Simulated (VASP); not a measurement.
# W3N4 (Pm-3m) in VASP: further runs, part 2 of 2

VASP 6.6.1. The steps go on from the part before.

## 5. Relaxation of cell and atoms, PBE, target pressure 3 GPa, at which the enthalpy is minimised

This run uses another cell than the first one, of 10.41 Å³/atom.

File INCAR:

```
  PREC = Accurate
  ENCUT = 600
  EDIFF = 1E-7
  ISMEAR = 0
  SIGMA = 0.1
  LREAL = F
  LASPH = T
  NELM = 100
  ALGO = Normal
  ISIF = 3
  LWAVE = F
  LCHARG = F
  GGA = PE
  IBRION = 2
  NSW = 70
  EDIFFG = -0.008
  PSTRESS = 30.0
```

File KPOINTS:

```
Automatic mesh
0
Gamma
  8 8 8
```

File POSCAR:

```
W3N4
1.0
    4.1764882504      0.0000000000      0.0000000000
    0.0000000000      4.1764882504      0.0000000000
    0.0000000000      0.0000000000      4.1764882504
W N
3 4
Direct
    0.5000000000      0.5000000000      0.0000000000
    0.0000000000      0.5000000000      0.5000000000
    0.5000000000      0.0000000000      0.5000000000
    0.5000000000      0.5000000000      0.5000000000
    0.5000000000      0.0000000000      0.0000000000
    0.0000000000      0.5000000000      0.0000000000
    0.0000000000      0.0000000000      0.5000000000
```

Potentials or basis: VASP PAW PBE potentials, release 64 (W_sv, N).

Command:

```
cat potpaw_PBE.64/W_sv/POTCAR potpaw_PBE.64/N/POTCAR > POTCAR
mpirun -np 1 vasp_std > vasp.out
```

OUTCAR:

```text
PREC = Accurate
   ENCUT = 600
   EDIFF = 1E-7
   ISMEAR = 0
   LREAL = F
   LASPH = T
   NELM = 100
   ISIF = 3
   GGA = PE
   IBRION = 2
   NSW = 70
   EDIFFG = -0.008
   PSTRESS = 30.0

 ion  position               nearest neighbor table
   1  0.500  0.500  0.000-   4 2.09   5 2.09   6 2.09   4 2.09   5 2.09   6 2.09   3 2.95   3 2.95
                             3 2.95   2 2.95   3 2.95   2 2.95   2 2.95   2 2.95
   2  0.000  0.500  0.500-   4 2.09   6 2.09   7 2.09   6 2.09   7 2.09   4 2.09   3 2.95   3 2.95
                             1 2.95   1 2.95   3 2.95   1 2.95   1 2.95   3 2.95
   3  0.500  0.000  0.500-   4 2.09   5 2.09   7 2.09   5 2.09   4 2.09   7 2.09   2 2.95   1 2.95
                             2 2.95   1 2.95   1 2.95   2 2.95   1 2.95   2 2.95
   4  0.500  0.500  0.500-   1 2.09   2 2.09   3 2.09   1 2.09   3 2.09   2 2.09
   5  0.500  0.000  0.000-   1 2.09   3 2.09   3 2.09   1 2.09
   6  0.000  0.500  0.000-   1 2.09   2 2.09   2 2.09   1 2.09
   7  0.000  0.000  0.500-   2 2.09   3 2.09   2 2.09   3 2.09

  LATTYP: Found a simple cubic cell.
 ALAT       =     4.1764882504

  Lattice vectors:

 A1 = (   4.1764882504,   0.0000000000,   0.0000000000)
 A2 = (   0.0000000000,   4.1764882504,   0.0000000000)
 A3 = (   0.0000000000,   0.0000000000,   4.1764882504)

Analysis of symmetry for initial positions (statically):
=====================================================================
 Subroutine PRICEL returns:
 Original cell was already a primitive cell.

 Routine SETGRP: Setting up the symmetry group for a
 simple cubic supercell.

 Subroutine GETGRP returns: Found 48 space group operations
 (whereof 48 operations were pure point group operations)
 out of a pool of 48 trial point group operations.

The static configuration has the point symmetry O_h .

Analysis of symmetry for dynamics (positions and initial velocities):
=====================================================================
 Subroutine PRICEL returns:
 Original cell was already a primitive cell.

 Routine SETGRP: Setting up the symmetry group for a
 simple cubic supercell.
[... 138 lines left out ...]
  Thomas-Fermi vector in A             =   2.655936
   LORBIT       =      0    0 simple, 1 ext, 2 COOP (PROOUT), +10 PAW based schemes
   GGA     = PE    functional components
   LHFCALC =     F    Hartree Fock is set to
   AEXX    =    0.0000 exact exchange contribution
   IVDW    =     0    specifies the selected vdW correction
   LEPSILON=     F    determine dielectric tensor
   LRPA    =     F    only Hartree local field effects (RPA)
 conjugate gradient relaxation of ions
 non-spin polarized calculation
 Gauss-broadening in eV      SIGMA  =   0.10
  energy-cutoff  :      600.00
  volume of cell :       72.85
 maximum number of plane-waves:      2469
 NGX is ok and might be reduce to    36
   NGX = 17   NGY = 17   NGZ = 17

--------------------------------------- Ionic step        1  -------------------------------------------

 number of electron      62.0000014 magnetization

 Free energy of the ion-electron system (eV)
  ---------------------------------------------------
  ext. energy  EPLUGINS =         0.00000000
  ---------------------------------------------------
  free energy    TOTEN  =       -72.47403702 eV

  energy without entropy =      -72.44598556  energy(sigma->0) =      -72.46001129

------------------------ aborting loop because EDIFF is reached ----------------------------------------

  FORCE on cell =-STRESS in cart. coord.  units (eV):
  Direction    XX          YY          ZZ          XY          YZ          ZX
  --------------------------------------------------------------------------------------
  -------------------------------------------------------------------------------------
  Total        5.3891965      5.3891965      5.3891965      0.0000000     -0.0000000      0.0000000
  in kB      118.5225023    118.5225023    118.5225023      0.0000000     -0.0000000      0.0000000
  external PRESSURE =      88.5225023 kB  Pullay stress =      30.0000000 kB
[... 30 lines left out ...]
--------------------------------------- Ionic step        2  -------------------------------------------

 number of electron      61.9999986 magnetization

 E-fermi :   9.8127     XC(G=0): -12.6989

 val. band max:        9.8087212700   @ k =   0.5000   0.3750   0.0000
 cond. band min:       9.8142915865   @ k =   0.3750   0.3750   0.1250
 fundamental gap:      0.0055703165
 Fermi energy:         9.8127356499

 k-point     1 :       0.0000    0.0000    0.0000
  band No.  band energies     occupation
      1     -66.0186      2.00000
      2     -65.9696      2.00000
      3     -65.9696      2.00000
      4     -30.5048      2.00000
      5     -30.5048      2.00000
      6     -30.5048      2.00000
[... 1036 lines left out ...]
--------------------------------------- Ionic step        4  -------------------------------------------

 number of electron      62.0000016 magnetization

 Free energy of the ion-electron system (eV)
  ---------------------------------------------------
  ext. energy  EPLUGINS =         0.00000000
  ---------------------------------------------------
  free energy    TOTEN  =       -72.55286876 eV

  energy without entropy =      -72.52440182  energy(sigma->0) =      -72.53863529

 E-fermi :  10.6797     XC(G=0): -13.0249

 val. band max:       10.6664355472   @ k =   0.5000   0.3750   0.0000
 cond. band min:      10.6876003812   @ k =   0.3750   0.3750   0.1250
 fundamental gap:      0.0211648340
 Fermi energy:        10.6796612633

 k-point     1 :       0.0000    0.0000    0.0000
  band No.  band energies     occupation
      1     -65.1352      2.00000
      2     -65.0697      2.00000
      3     -65.0697      2.00000
      4     -29.7321      2.00000
      5     -29.7321      2.00000
      6     -29.7321      2.00000
[... 989 lines left out ...]
  energy  without entropy=      -72.5244018243  energy(sigma->0) =      -72.53863529

  enthalpy is  TOTEN    =       -71.1564925707 eV   P V=        1.3963761920

 reached required accuracy - stopping structural energy minimisation
```

CONTCAR:

```text
W3N4
   1.00000000000000
     4.2091776374842071   -0.0000000000000000    0.0000000000000000
     0.0000000000000000    4.2091776374842071    0.0000000000000000
    -0.0000000000000000   -0.0000000000000000    4.2091776374842071
  W               N
     3     4
Direct
     0.5000000000000000    0.5000000000000000    0.0000000000000000
     0.0000000000000000    0.5000000000000000    0.5000000000000000
     0.5000000000000000    0.0000000000000000    0.5000000000000000
     0.5000000000000000    0.5000000000000000    0.5000000000000000
     0.5000000000000000    0.0000000000000000    0.0000000000000000
     0.0000000000000000    0.5000000000000000    0.0000000000000000
     0.0000000000000000    0.0000000000000000    0.5000000000000000

  0.00000000E+00  0.00000000E+00  0.00000000E+00
  0.00000000E+00  0.00000000E+00  0.00000000E+00
  0.00000000E+00  0.00000000E+00  0.00000000E+00
  0.00000000E+00  0.00000000E+00  0.00000000E+00
  0.00000000E+00  0.00000000E+00  0.00000000E+00
  0.00000000E+00  0.00000000E+00  0.00000000E+00
  0.00000000E+00  0.00000000E+00  0.00000000E+00
```

Run time: 6.9 min. Hardware: 1 thread of AMD EPYC 7R13, shared host; peak memory 0.24 GiB.

Results:

```
Free energy                                                : -72.5529 eV
Relaxed volume                                             : 10.65 Å³/atom
Relaxed cell                                               : a = 4.209 Å, b = 4.209 Å, c = 4.209 Å, α = 90.00°, β = 90.00°, γ = 90.00°
Space group after relaxing (to 0.1 Å)                      : Pm-3m (No. 221)
Energy change on relaxing (the run minimises the enthalpy) : -11.3 meV/atom
Ionic steps                                                : 4
Pressure after relaxing                                    : 3.0 GPa
Band gap on the k mesh                                     : zero (bands 31 and 32 overlap by 2.29 eV)
```

Step by step:
| step | energy change (eV) | largest force (eV/Å) | pressure (GPa) | volume (Å³) |
| --- | --- | --- | --- | --- |
| 1 | 0.0000 | 0.0000 | 11.85 | 72.85 |
| 2 | 0.1117 | 0.0000 | -15.50 | 79.08 |
| 3 | -0.0795 | 0.0000 | 2.82 | 74.61 |
| 4 | -0.0788 | 0.0000 | 2.99 | 74.57 |

Final structure:
```cif
data_structure
_symmetry_space_group_name_H-M 'P 1'
_symmetry_Int_Tables_number 1
_cell_length_a 4.2092
_cell_length_b 4.2092
_cell_length_c 4.2092
_cell_angle_alpha 90.000
_cell_angle_beta 90.000
_cell_angle_gamma 90.000
_cell_volume 74.57
loop_
_atom_site_label
_atom_site_type_symbol
_atom_site_fract_x
_atom_site_fract_y
_atom_site_fract_z
_atom_site_occupancy
W1 W 0.50000 0.50000 0.00000 1
W2 W 0.00000 0.50000 0.50000 1
W3 W 0.50000 0.00000 0.50000 1
N1 N 0.50000 0.50000 0.50000 1
N2 N 0.50000 0.00000 0.00000 1
N3 N 0.00000 0.50000 0.00000 1
N4 N 0.00000 0.00000 0.50000 1
```

Caveat: the cell is relaxed towards a set pressure, so the run minimises the enthalpy, not the energy; spin-orbit coupling is left out, which moves the levels of the heavy elements. PBE usually gives volumes a little too large and moduli too small.

## 6. Relaxation of cell and atoms, PBE, target pressure 8 GPa, at which the enthalpy is minimised

This run uses another cell than the first one, of 10.47 Å³/atom.

File INCAR:

```
SYSTEM = W3N4
PREC = Accurate
ENCUT = 600
EDIFF = 1E-7
ISMEAR = 0
SIGMA = 0.1
LREAL = .False.
LASPH = .True.
NELM = 100
ALGO = Normal
ISIF = 3
LWAVE = .False.
LCHARG = .False.
GGA = PE
IBRION = 2
NSW = 70
EDIFFG = -0.008
PSTRESS = 80.0
```

File KPOINTS:

```
Automatic mesh
0
Gamma
  8 8 8
  0 0 0
```

POSCAR, as its differences from that of step 5:

```diff
@@ -2,5 +2,5 @@
 1.0
-    4.1764882504      0.0000000000      0.0000000000
-    0.0000000000      4.1764882504      0.0000000000
-    0.0000000000      0.0000000000      4.1764882504
+    4.1848808945      0.0000000000      0.0000000000
+    0.0000000000      4.1848808945      0.0000000000
+    0.0000000000      0.0000000000      4.1848808945
 W N
```

Potentials or basis: VASP PAW PBE potentials, release 64 (W_sv, N).

Command:

```
cat potpaw_PBE.64/W_sv/POTCAR potpaw_PBE.64/N/POTCAR > POTCAR
mpirun -np 1 vasp_std > vasp.out
```

It took 6.1 min on 1 thread of AMD EPYC 7R13, shared host; peak memory 0.24 GiB.

Results (log left out):

```
Free energy                                                : -72.5194 eV
Relaxed volume                                             : 10.51 Å³/atom
Relaxed cell                                               : a = 4.190 Å, b = 4.190 Å, c = 4.190 Å, α = 90.00°, β = 90.00°, γ = 90.00°
Space group after relaxing (to 0.1 Å)                      : Pm-3m (No. 221)
Energy change on relaxing (the run minimises the enthalpy) : -2.2 meV/atom
Ionic steps                                                : 3
Pressure after relaxing                                    : 8.0 GPa
Band gap on the k mesh                                     : zero (bands 31 and 32 overlap by 2.35 eV)
```

The path:
```
step  energy change (eV)  largest force (eV/Å)  pressure (GPa)  volume (Å³)
   1              0.0000                0.0000            9.48        73.29
   2             -0.0438                0.0000            4.23        74.32
   3             -0.0154                0.0000            8.00        73.57
```

Final structure:
```yaml
crystal:
  lattice:
    - [4.19025, 0.00000, 0.00000]
    - [0.00000, 4.19025, 0.00000]
    - [0.00000, 0.00000, 4.19025]
  atoms:
    - { symbol: W, position: [0.50000, 0.50000, 0.00000] }
    - { symbol: W, position: [0.00000, 0.50000, 0.50000] }
    - { symbol: W, position: [0.50000, 0.00000, 0.50000] }
    - { symbol: N, position: [0.50000, 0.50000, 0.50000] }
    - { symbol: N, position: [0.50000, 0.00000, 0.00000] }
    - { symbol: N, position: [0.00000, 0.50000, 0.00000] }
    - { symbol: N, position: [0.00000, 0.00000, 0.50000] }
```

Levels at points of the mesh, in eV from the Fermi level:
```tsv
k point	band 29	band 30	band 31	band 32	band 33	band 34
(0.00, 0.00, 0.00)	-2.12	-2.12	-2.12	-0.84	-0.84	-0.84
(0.50, 0.00, 0.00)	-3.35	-1.66	-0.03	-0.03	-0.03	0.19
(0.50, 0.50, 0.00)	-0.56	0.31	0.34	0.50	0.50	1.23
(0.50, 0.50, 0.50)	1.10	1.10	1.10	1.64	1.64	1.64
```

Caveat: the cell is relaxed towards a set pressure, so the run minimises the enthalpy, not the energy; spin-orbit coupling is left out, which moves the levels of the heavy elements.

## 7. Relaxation of cell and atoms, PBE, target pressure -3 GPa, at which the enthalpy is minimised

This run uses another cell than the first one, of 11.01 Å³/atom.

File INCAR:

```
SYSTEM = W3N4
PREC = Accurate ; ENCUT = 600
EDIFF = 1E-7 ; ISMEAR = 0
SIGMA = 0.1 ; LREAL = .False.
LASPH = .True. ; NELM = 80
ALGO = Normal ; ISIF = 3
LWAVE = .False. ; LCHARG = .False.
GGA = PE ; IBRION = 2
NSW = 70 ; EDIFFG = -0.008
PSTRESS = -30.0
```

KPOINTS is that of step 6.

POSCAR, as its differences from that of step 6:

```diff
@@ -2,5 +2,5 @@
 1.0
-    4.1848808945      0.0000000000      0.0000000000
-    0.0000000000      4.1848808945      0.0000000000
-    0.0000000000      0.0000000000      4.1848808945
+    4.2560380137      0.0000000000      0.0000000000
+    0.0000000000      4.2560380137      0.0000000000
+    0.0000000000      0.0000000000      4.2560380137
 W N
```

Command:

```
cat potpaw_PBE.64/W_sv/POTCAR potpaw_PBE.64/N/POTCAR > POTCAR
mpirun -np 1 vasp_std > vasp.out
```

Run time: 6.5 min. Hardware: 1 thread of AMD EPYC 7R13, shared host; peak memory 0.25 GiB.

Results (log left out):

| Quantity | Value |
| --- | --- |
| Free energy | -72.5589 eV |
| Relaxed volume | 10.84 Å³/atom |
| Relaxed cell | a = 4.234 Å, b = 4.234 Å, c = 4.234 Å, α = 90.00°, β = 90.00°, γ = 90.00° |
| Space group after relaxing (to 0.1 Å) | Pm-3m (No. 221) |
| Energy change on relaxing (the run minimises the enthalpy) | -6.1 meV/atom |
| Ionic steps | 3 |
| Pressure after relaxing | -3.1 GPa |
| Band gap on the k mesh | zero (bands 31 and 32 overlap by 2.21 eV) |

Step by step:
| step | energy change (eV) | largest force (eV/Å) | pressure (GPa) | volume (Å³) |
| --- | --- | --- | --- | --- |
| 1 | 0.0000 | 0.0000 | -8.13 | 77.09 |
| 2 | 0.0099 | 0.0000 | 9.81 | 73.23 |
| 3 | -0.0425 | 0.0000 | -3.06 | 75.88 |

Final structure:
```
W N
1.0
     4.23368    0.00000    0.00000
     0.00000    4.23368    0.00000
     0.00000    0.00000    4.23368
W N
3 4
Direct
  0.50000 0.50000 0.00000
  0.00000 0.50000 0.50000
  0.50000 0.00000 0.50000
  0.50000 0.50000 0.50000
  0.50000 0.00000 0.00000
  0.00000 0.50000 0.00000
  0.00000 0.00000 0.50000
```

Levels at points of the mesh, in eV from the Fermi level:
| k point | band 27 | band 28 | band 29 | band 30 | band 31 | band 32 | band 33 | band 34 | band 35 | band 36 |
| --- | --- | --- | --- | --- | --- | --- | --- | --- | --- | --- |
| (0.00, 0.00, 0.00) | -3.38 | -3.38 | -2.02 | -2.02 | -2.02 | -0.80 | -0.80 | -0.80 | -0.31 | -0.31 |
| (0.50, 0.00, 0.00) | -3.54 | -3.54 | -3.19 | -1.57 | -0.04 | -0.03 | -0.03 | 0.19 | 0.19 | 1.91 |
| (0.50, 0.50, 0.00) | -5.42 | -1.42 | -0.53 | 0.29 | 0.33 | 0.49 | 0.49 | 1.16 | 1.16 | 2.09 |
| (0.50, 0.50, 0.50) | -2.71 | -2.71 | 1.03 | 1.03 | 1.03 | 1.55 | 1.55 | 1.55 | 2.47 | 2.47 |

Caveat: the cell is relaxed towards a set pressure, so the run minimises the enthalpy, not the energy; spin-orbit coupling is left out, which moves the levels of the heavy elements.

## 8. The runs side by side

```csv
task,potentials or basis,cell,cutoff (eV),gap on the mesh (eV),pressure (GPa)
single point,"VASP PAW PBE potentials, release 64 (W_sv, N_h)","a = 4.132 Å, 7 atoms",910,none,25.6
single point,"VASP PAW PBE potentials, release 64 (W_sv, N_h)","a = 4.258 Å, 7 atoms",910,none,-8.6
relaxation of cell and atoms,"VASP PAW PBE potentials, release 64 (W_sv, N)","relaxed from a = 4.217 Å, 7 atoms",600,none,0.0
relaxation of cell and atoms,"VASP PAW PBE potentials, release 64 (W_sv, N)","relaxed to 3 GPa from a = 4.176 Å, 7 atoms",600,none,3.0
relaxation of cell and atoms,"VASP PAW PBE potentials, release 64 (W_sv, N)","relaxed to 8 GPa from a = 4.185 Å, 7 atoms",600,none,8.0
relaxation of cell and atoms,"VASP PAW PBE potentials, release 64 (W_sv, N)","relaxed to -3 GPa from a = 4.256 Å, 7 atoms",600,none,-3.1
```

Alike in all rows: level PBE; no spin polarisation; k mesh 8 × 8 × 8; smearing gaussian 0.1 eV.

Caveats: spin-orbit coupling is left out, which moves the levels of the heavy elements; the cell is relaxed towards a set pressure, so the run minimises the enthalpy, not the energy (at least some runs); the cutoff is under 1.25 times the usual one of these potentials, so pressure, stress and relaxed cells hold a basis-set (Pulay) error (at least some runs); the cell stands under pressure (at least some runs); the cell stands under tension (at least some runs).

Total energies depend on the potentials used, so only differences within one code and one set of settings carry meaning.
